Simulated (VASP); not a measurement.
## TiCo: molecular dynamics

What do the atoms of TiCo do when heated? The start is a computed cell from the Materials Project.

Calculated with VASP 6.6.1; LDA, spin-polarised from a ferromagnetic start; plane waves and PAW (Co, Ti).

Report form: the programs' logs are mostly left out.

### 1. The structure

It takes space group Pm-3m (No. 221, cubic). The conventional cell has a = 2.986 Å, b = 2.986 Å, c = 2.986 Å, α = 90.00°, β = 90.00°, γ = 90.00°. Co has 8 Ti at 2.59 Å nearest. Ti has 8 Co at 2.59 Å nearest. Farther neighbours are not listed.

### 2. Relax the host

The later steps need the crystal at this functional's own lattice; a raised cutoff keeps the stress reliable while the cell changes.

File INCAR:

```
SYSTEM = TiCo
PREC = Accurate
ENCUT = 350
EDIFF = 1E-06
NELM = 120
ISMEAR = 1
SIGMA = 0.15
LREAL = .FALSE.
ALGO = Normal
GGA = CA
NBANDS = 15
ISPIN = 2
MAGMOM = 2 1
LASPH = .TRUE.
LMAXMIX = 4
LORBIT = 11
LWAVE = .FALSE.
LCHARG = .FALSE.
KPAR = 4
IBRION = 2
NSW = 40
ISIF = 3
EDIFFG = -0.02
POTIM = 0.4
```

File POSCAR:

```
TiCo
1.0
    2.9861109900      0.0000000000      0.0000000000
    0.0000000000      2.9861109900      0.0000000000
    0.0000000000      0.0000000000      2.9861109900
Co Ti
1 1
Direct
    0.5000000000      0.5000000000      0.5000000000
    0.0000000000      0.0000000000      0.0000000000
```

File KPOINTS:

```
Automatic mesh
0
Gamma
11 11 11
0 0 0
```

PAW data sets: Co and Ti (LDA family, release 64).

Launch:

```
$ mpirun -np 4 vasp_std
```

Wall time 29 s (4 MPI ranks of Intel Xeon Platinum 8375C at 2.90GHz (Ice Lake), shared host); peak memory 0.53 GiB.

The moments of the start collapse, so the state is non-magnetic; other starts or orders were not tried. After so large a change of volume the plane waves of the start cell no longer fit, so the final stress carries a basis-set error. The data set Ti keeps the semicore shell frozen, which is cheaper and a little less accurate. The run keeps the 48 symmetry operations of its start, so it cannot find a distortion of lower symmetry.

Step by step:

| step | energy less that of the first step (eV) | largest force (eV/Å) | pressure (GPa) | volume (Å³) |
| --- | --- | --- | --- | --- |
| 1 | 0.0000 | 0.0000 | -16.20 | 26.63 |
| 2 | -0.0447 | 0.0000 | 17.46 | 22.69 |
| 3 | -0.1278 | 0.0000 | -0.47 | 24.32 |
| 4 | -0.1277 | 0.0000 | 0.32 | 24.28 |
| 5 | -0.1277 | 0.0000 | -0.40 | 24.34 |
| 6 | -0.1278 | 0.0000 | 0.01 | 24.31 |

| conventional cell, symmetrised | before | after | change |
| --- | --- | --- | --- |
| a (Å) | 2.986 | 2.897 | -3.0 % |
| b (Å) | 2.986 | 2.897 | -3.0 % |
| c (Å) | 2.986 | 2.897 | -3.0 % |
| volume (Å³/atom) | 13.31 | 12.15 | -8.7 % |

The relaxed structure:

```xyz
2
Lattice="2.8968 0.0000 0.0000 0.0000 2.8968 0.0000 0.0000 0.0000 2.8968" Properties=species:S:1:pos:R:3 pbc="T T T"
Co    1.4484    1.4484    1.4484
Ti    0.0000    0.0000    0.0000
```

Numbers from this step:

```
electronic cycles       : 61
electrons               : 13
free energy (TOTEN)     : -17.56 eV
energy at zero smearing : -17.56 eV
Fermi energy            : 7.255 eV
metallic                : yes
```

The spin moment in the PAW sphere vanishes on all atoms.

The run ended after 6 ionic steps, 0.128 eV below its first step, once forces and stress met EDIFFG = -0.02.

### 3. Relax the host again, on a new basis

The volume changed by more than 5 %, so the plane waves of the start no longer fit; a second relaxation removes that error.

Changes to INCAR since step 2:

```diff
@@ -20,3 +20,3 @@
 IBRION = 2
-NSW = 40
+NSW = 30
 ISIF = 3
```

File POSCAR:

```
TiCo
1.0
    2.8967895453      0.0000000000      0.0000000000
    0.0000000000      2.8967895453      0.0000000000
    0.0000000000      0.0000000000      2.8967895453
Co Ti
1 1
Direct
    0.5000000000      0.5000000000      0.5000000000
    0.0000000000      0.0000000000      0.0000000000
```

KPOINTS is that of step 2.

Launch:

```
$ mpirun -np 4 vasp_std
```

It took 16 s on 4 MPI ranks; peak memory 0.48 GiB.

Little changed from the start: no atom moved by 0.005 Å and no cell edge by 0.1 %.

Numbers from this step:

```
electronic cycles                                 : 22
Fermi energy                                      : 7.256 eV
moment of the cell, from the last line of the log : 0 μB
```

The start already met the threshold, so nothing moved.

### 4. Molecular dynamics

System of this step: TiCo. It takes space group Pm-3m (No. 221, cubic). Conventional cell: a = 2.897 Å, b = 2.897 Å, c = 2.897 Å, α = 90.00°, β = 90.00°, γ = 90.00°. Co has 8 Ti at 2.51 Å nearest. Nearest to Ti lie 8 Co at 2.51 Å. Farther neighbours are not listed.

Few k-points, a looser threshold and, at fixed cell, a modest cutoff make many steps affordable, at some cost in the accuracy of forces and more in that of pressure. The electronic smearing is set to the highest ionic temperature of the stage, and to no less than 300 K.

File INCAR:

```
SYSTEM = TiCo
PREC = Normal
ENCUT = 230
EDIFF = 1E-04
NELM = 120
ISMEAR = -1
SIGMA = 0.0259
LREAL = Auto
ALGO = Fast
GGA = CA
NBANDS = 156
ISPIN = 2
MAGMOM = 2 2 2 2 2 2 2 2 2 2 2 2 2 2 2 2 1 1 1 1 1 1 1 1 1 1 1 1 1 1 1 1
LASPH = .TRUE.
LMAXMIX = 4
LWAVE = .FALSE.
LCHARG = .FALSE.
KPAR = 4
IBRION = 0
NSW = 150
POTIM = 2
TEBEG = 300
TEEND = 300
ISYM = 0
ISIF = 2
NELMIN = 4
MAXMIX = 40
NBLOCK = 1
RANDOM_SEED = 171310 0 0
NWRITE = 1
MDALGO = 5
CSVR_PERIOD = 20
```

File POSCAR:

```
TiCo
1.0
    0.0000000000      5.7935790906      5.7935790906
    5.7935790906      0.0000000000      5.7935790906
    5.7935790906      5.7935790906      0.0000000000
Co Ti
16 16
Direct
    0.1250000000      0.1250000000      0.1250000000
    0.6250000000      0.1250000000      0.1250000000
    0.1250000000      0.6250000000      0.1250000000
    0.1250000000      0.1250000000      0.6250000000
    0.3750000000      0.3750000000      0.3750000000
    0.6250000000      0.6250000000      0.1250000000
    0.6250000000      0.1250000000      0.6250000000
    0.8750000000      0.3750000000      0.3750000000
    0.1250000000      0.6250000000      0.6250000000
    0.3750000000      0.8750000000      0.3750000000
    0.3750000000      0.3750000000      0.8750000000
    0.6250000000      0.6250000000      0.6250000000
    0.8750000000      0.8750000000      0.3750000000
    0.8750000000      0.3750000000      0.8750000000
    0.3750000000      0.8750000000      0.8750000000
    0.8750000000      0.8750000000      0.8750000000
    0.0000000000      0.0000000000      0.0000000000
    0.5000000000      0.0000000000      0.0000000000
    0.0000000000      0.5000000000      0.0000000000
    0.0000000000      0.0000000000      0.5000000000
    0.2500000000      0.2500000000      0.2500000000
    0.5000000000      0.5000000000      0.0000000000
    0.5000000000      0.0000000000      0.5000000000
    0.7500000000      0.2500000000      0.2500000000
    0.0000000000      0.5000000000      0.5000000000
    0.2500000000      0.7500000000      0.2500000000
    0.2500000000      0.2500000000      0.7500000000
    0.5000000000      0.5000000000      0.5000000000
    0.7500000000      0.7500000000      0.2500000000
    0.7500000000      0.2500000000      0.7500000000
    0.2500000000      0.7500000000      0.7500000000
    0.7500000000      0.7500000000      0.7500000000
```

File KPOINTS:

```
Automatic mesh
0
Gamma
2 2 2
0 0 0
```

Launch:

```
$ mpirun -np 4 vasp_std
```

Elapsed: 1.7 h, on 4 MPI ranks; peak memory 2.5 GiB.

The magnetic state follows from one typed start and may not be the lowest.

The trajectory, sampled:

| time (fs) | T (K) | potential (meV/atom) |
| --- | --- | --- |
| 2.0 | 314 | 0.0 |
| 22.0 | 270 | 13.7 |
| 42.0 | 162 | 31.5 |
| 62.0 | 211 | 31.9 |
| 82.0 | 235 | 30.0 |
| 102.0 | 336 | 28.2 |
| 122.0 | 347 | 28.6 |
| 142.0 | 343 | 29.0 |
| 160.0 | 317 | 28.0 |
| 180.0 | 301 | 30.9 |
| 200.0 | 257 | 35.9 |
| 220.0 | 301 | 31.4 |
| 240.0 | 284 | 29.8 |
| 260.0 | 337 | 33.3 |
| 280.0 | 284 | 27.0 |
| 300.0 | 342 | 23.2 |

Mean square displacement at the end: Co 0.022 Å², Ti 0.0082 Å².

Positions (Å) and forces (eV/Å) at 300.0 fs:

```xyz
32
Lattice="0.000 5.794 5.794 5.794 0.000 5.794 5.794 5.794 0.000" Properties=species:S:1:pos:R:3:forces:R:3 pbc="T T T"
Co    1.381    1.446    1.365    0.375   -0.072    0.517
Co    1.390    4.351    4.315    0.028    0.341    0.243
Co    4.402    1.363    4.350   -0.308    0.132    0.112
Co    4.268    4.221    1.240    0.111    0.768    0.724
Co    4.417    4.215    4.350   -0.126    0.582   -0.130
Co    4.254    4.443    7.406    0.171   -0.127   -0.297
Co    4.452    7.065    4.348   -0.187    0.382   -0.012
Co    4.317    7.417    7.273    0.168   -0.695   -0.163
Co    7.308    4.413    4.267   -0.021   -0.045    0.367
Co    7.295    4.280    7.157    0.165    0.082    0.123
Co    7.176    7.234    4.338    0.350    0.072    0.138
Co    7.250    7.344    7.226    0.088   -0.479    0.089
Co    7.105    7.253   10.217    0.210   -0.002   -0.230
Co    7.307   10.029    7.217   -0.059    0.554    0.157
Co   10.229    7.349    7.259   -0.356   -0.338    0.319
Co   10.062   10.117   10.175    0.268    0.180   -0.258
Ti    5.763    5.841    0.119   -0.006   -0.847   -0.631
Ti    0.080    2.913    2.877   -0.574    0.115    0.409
Ti    2.970    5.862    8.682   -0.917   -0.111    0.087
Ti    8.651    8.640   11.535   -0.030    0.292   -0.348
Ti    2.916    2.935    2.891   -0.089   -0.144   -0.047
Ti    2.988    2.917    5.730   -1.035    0.208    0.286
Ti    2.888    5.748    2.907    0.090    0.242   -0.194
Ti    2.882    5.846    5.731   -0.025   -0.665    0.268
Ti    5.815    2.901    2.919    0.027    0.123   -0.170
Ti    5.687    2.950    5.851    1.194   -0.059   -0.488
Ti    5.817    5.764    2.992    0.036   -0.106   -0.642
Ti    5.750    5.740    5.941    0.294    0.428   -0.729
Ti    5.796    5.817    8.698    0.357   -0.172    0.426
Ti    5.818    8.698    5.784   -0.086   -0.131   -0.238
Ti    8.665    5.855    5.834   -0.014   -0.357   -0.222
Ti    8.728    8.666    8.654   -0.116   -0.161    0.533
```

This step gave:

* electronic cycles: 623
* electrons: 208
* mean temperature over the second half: 299.0 K
* mean potential energy over the second half: -8.735 eV/atom

Second half of the stage. Pair distribution g(r) against r; read off at these points:

| r (Å) | Co-Co | Co-Ti | Ti-Ti |
| --- | --- | --- | --- |
| 0.04 | 0 | 0 | 0 |
| 0.21 | 0 | 0 | 0 |
| 0.39 | 0 | 0 | 0 |
| 0.56 | 0 | 0 | 0 |
| 0.64 | 0 | 0 | 0 |
| 0.81 | 0 | 0 | 0 |
| 0.99 | 0 | 0 | 0 |
| 1.16 | 0 | 0 | 0 |
| 1.33 | 0 | 0 | 0 |
| 1.50 | 0 | 0 | 0 |
| 1.67 | 0 | 0 | 0 |
| 1.84 | 0 | 0 | 0 |
| 1.93 | 0 | 0 | 0 |
| 2.10 | 0 | 0 | 0 |
| 2.27 | 0 | 0.698 | 0 |
| 2.44 | 0 | 7.83 | 0 |
| 2.61 | 0.652 | 5.77 | 0 |
| 2.79 | 3.22 | 0.191 | 3.42 |
| 2.87 | 3.88 | 0 | 5.70 |
| 2.96 | 3.57 | 0 | 4.64 |
| 3.04 | 1.59 | 0 | 1.58 |
| 3.21 | 0.338 | 0 | 0 |
| 3.39 | 0.045 | 0 | 0 |
| 3.56 | 0 | 0 | 0 |
| 3.73 | 0.256 | 0 | 0 |
| 3.90 | 1.57 | 0 | 0.473 |
| 4.07 | 3.73 | 0 | 5.67 |
| 4.16 | 3.54 | 0 | 4.89 |
| 4.33 | 0.891 | 0 | 0.186 |
| 4.50 | 0.106 | 0.306 | 0 |
| 4.67 | 0.092 | 3.84 | 0 |
| 4.84 | 0.731 | 6.36 | 0.532 |
| 5.01 | 1.61 | 1.35 | 2.4 |
| 5.19 | 0.897 | 0.084 | 0.491 |
| 5.36 | 0.111 | 0 | 0.008 |
| 5.44 | 0.105 | 0 | 0.008 |
| 5.61 | 0.28 | 0 | 0.214 |
| 5.79 | 0.896 | 0 | 1.51 |
| 5.96 | 0.425 | 0.019 | 0.278 |

Beyond half the shortest lattice vector, 4.1 Å, g(r) counts periodic images.

From every step, with the plain mean of all displacements taken off; figures from the saved frames alone differ a little. Table of mean square displacement by time:

| time (fs) | Co (Å²) | Ti (Å²) |
| --- | --- | --- |
| 10 | 0.0014 | 0.0014 |
| 20 | 0.0056 | 0.0047 |
| 30 | 0.0126 | 0.0081 |
| 40 | 0.0201 | 0.0094 |
| 50 | 0.0282 | 0.0085 |
| 60 | 0.0341 | 0.0075 |
| 70 | 0.0368 | 0.0073 |
| 80 | 0.0362 | 0.0078 |
| 90 | 0.0338 | 0.0083 |
| 100 | 0.0313 | 0.0081 |
| 110 | 0.0298 | 0.0073 |
| 120 | 0.0294 | 0.0064 |
| 130 | 0.0295 | 0.0064 |
| 140 | 0.0296 | 0.0073 |
| 150 | 0.0299 | 0.0089 |
| 160 | 0.031 | 0.011 |
| 170 | 0.0327 | 0.0128 |
| 180 | 0.035 | 0.0144 |
| 190 | 0.0373 | 0.0152 |
| 200 | 0.0388 | 0.0149 |
| 210 | 0.0391 | 0.0136 |
| 220 | 0.0381 | 0.0125 |
| 230 | 0.036 | 0.0122 |
| 240 | 0.0331 | 0.0126 |
| 250 | 0.0298 | 0.013 |
| 260 | 0.0266 | 0.0125 |
| 270 | 0.0243 | 0.0111 |
| 280 | 0.023 | 0.0095 |
| 290 | 0.0222 | 0.0084 |

### 5. What came out

| Property | Result |
| --- | --- |
| stage 1 (csvr, 300 to 300 K) | mean temperature over the second half 299 K |

In words: Over the second half of the last stage the temperature averages 299 K, against a target of 300 K at its end. The stage lasts 298 fs, and over its second half the mean square displacements average 0.032 Å² for Co and 0.012 Å² for Ti. In the last stage all atoms vibrate about fixed places. The run is short and the cell small, so averages carry sampling noise and a crystal can overheat past its melting point. Pair distances beyond half the cell's width count periodic images.

[Lines on the potential files, build, host, timing and source positions are cut from VASP's logs without a mark.]

[Logs are printed without paths, hosts, clocks, repeated set-up lines and the standing remarks that a program may print on its own settings, such as how far it seeks lower states.]

[Hosts, paths, dates, database ids (printed as entryN), source tags and the programs' standing remarks are cut or masked in the printed files.]

[Runs that stopped without an error message from VASP are left out.]
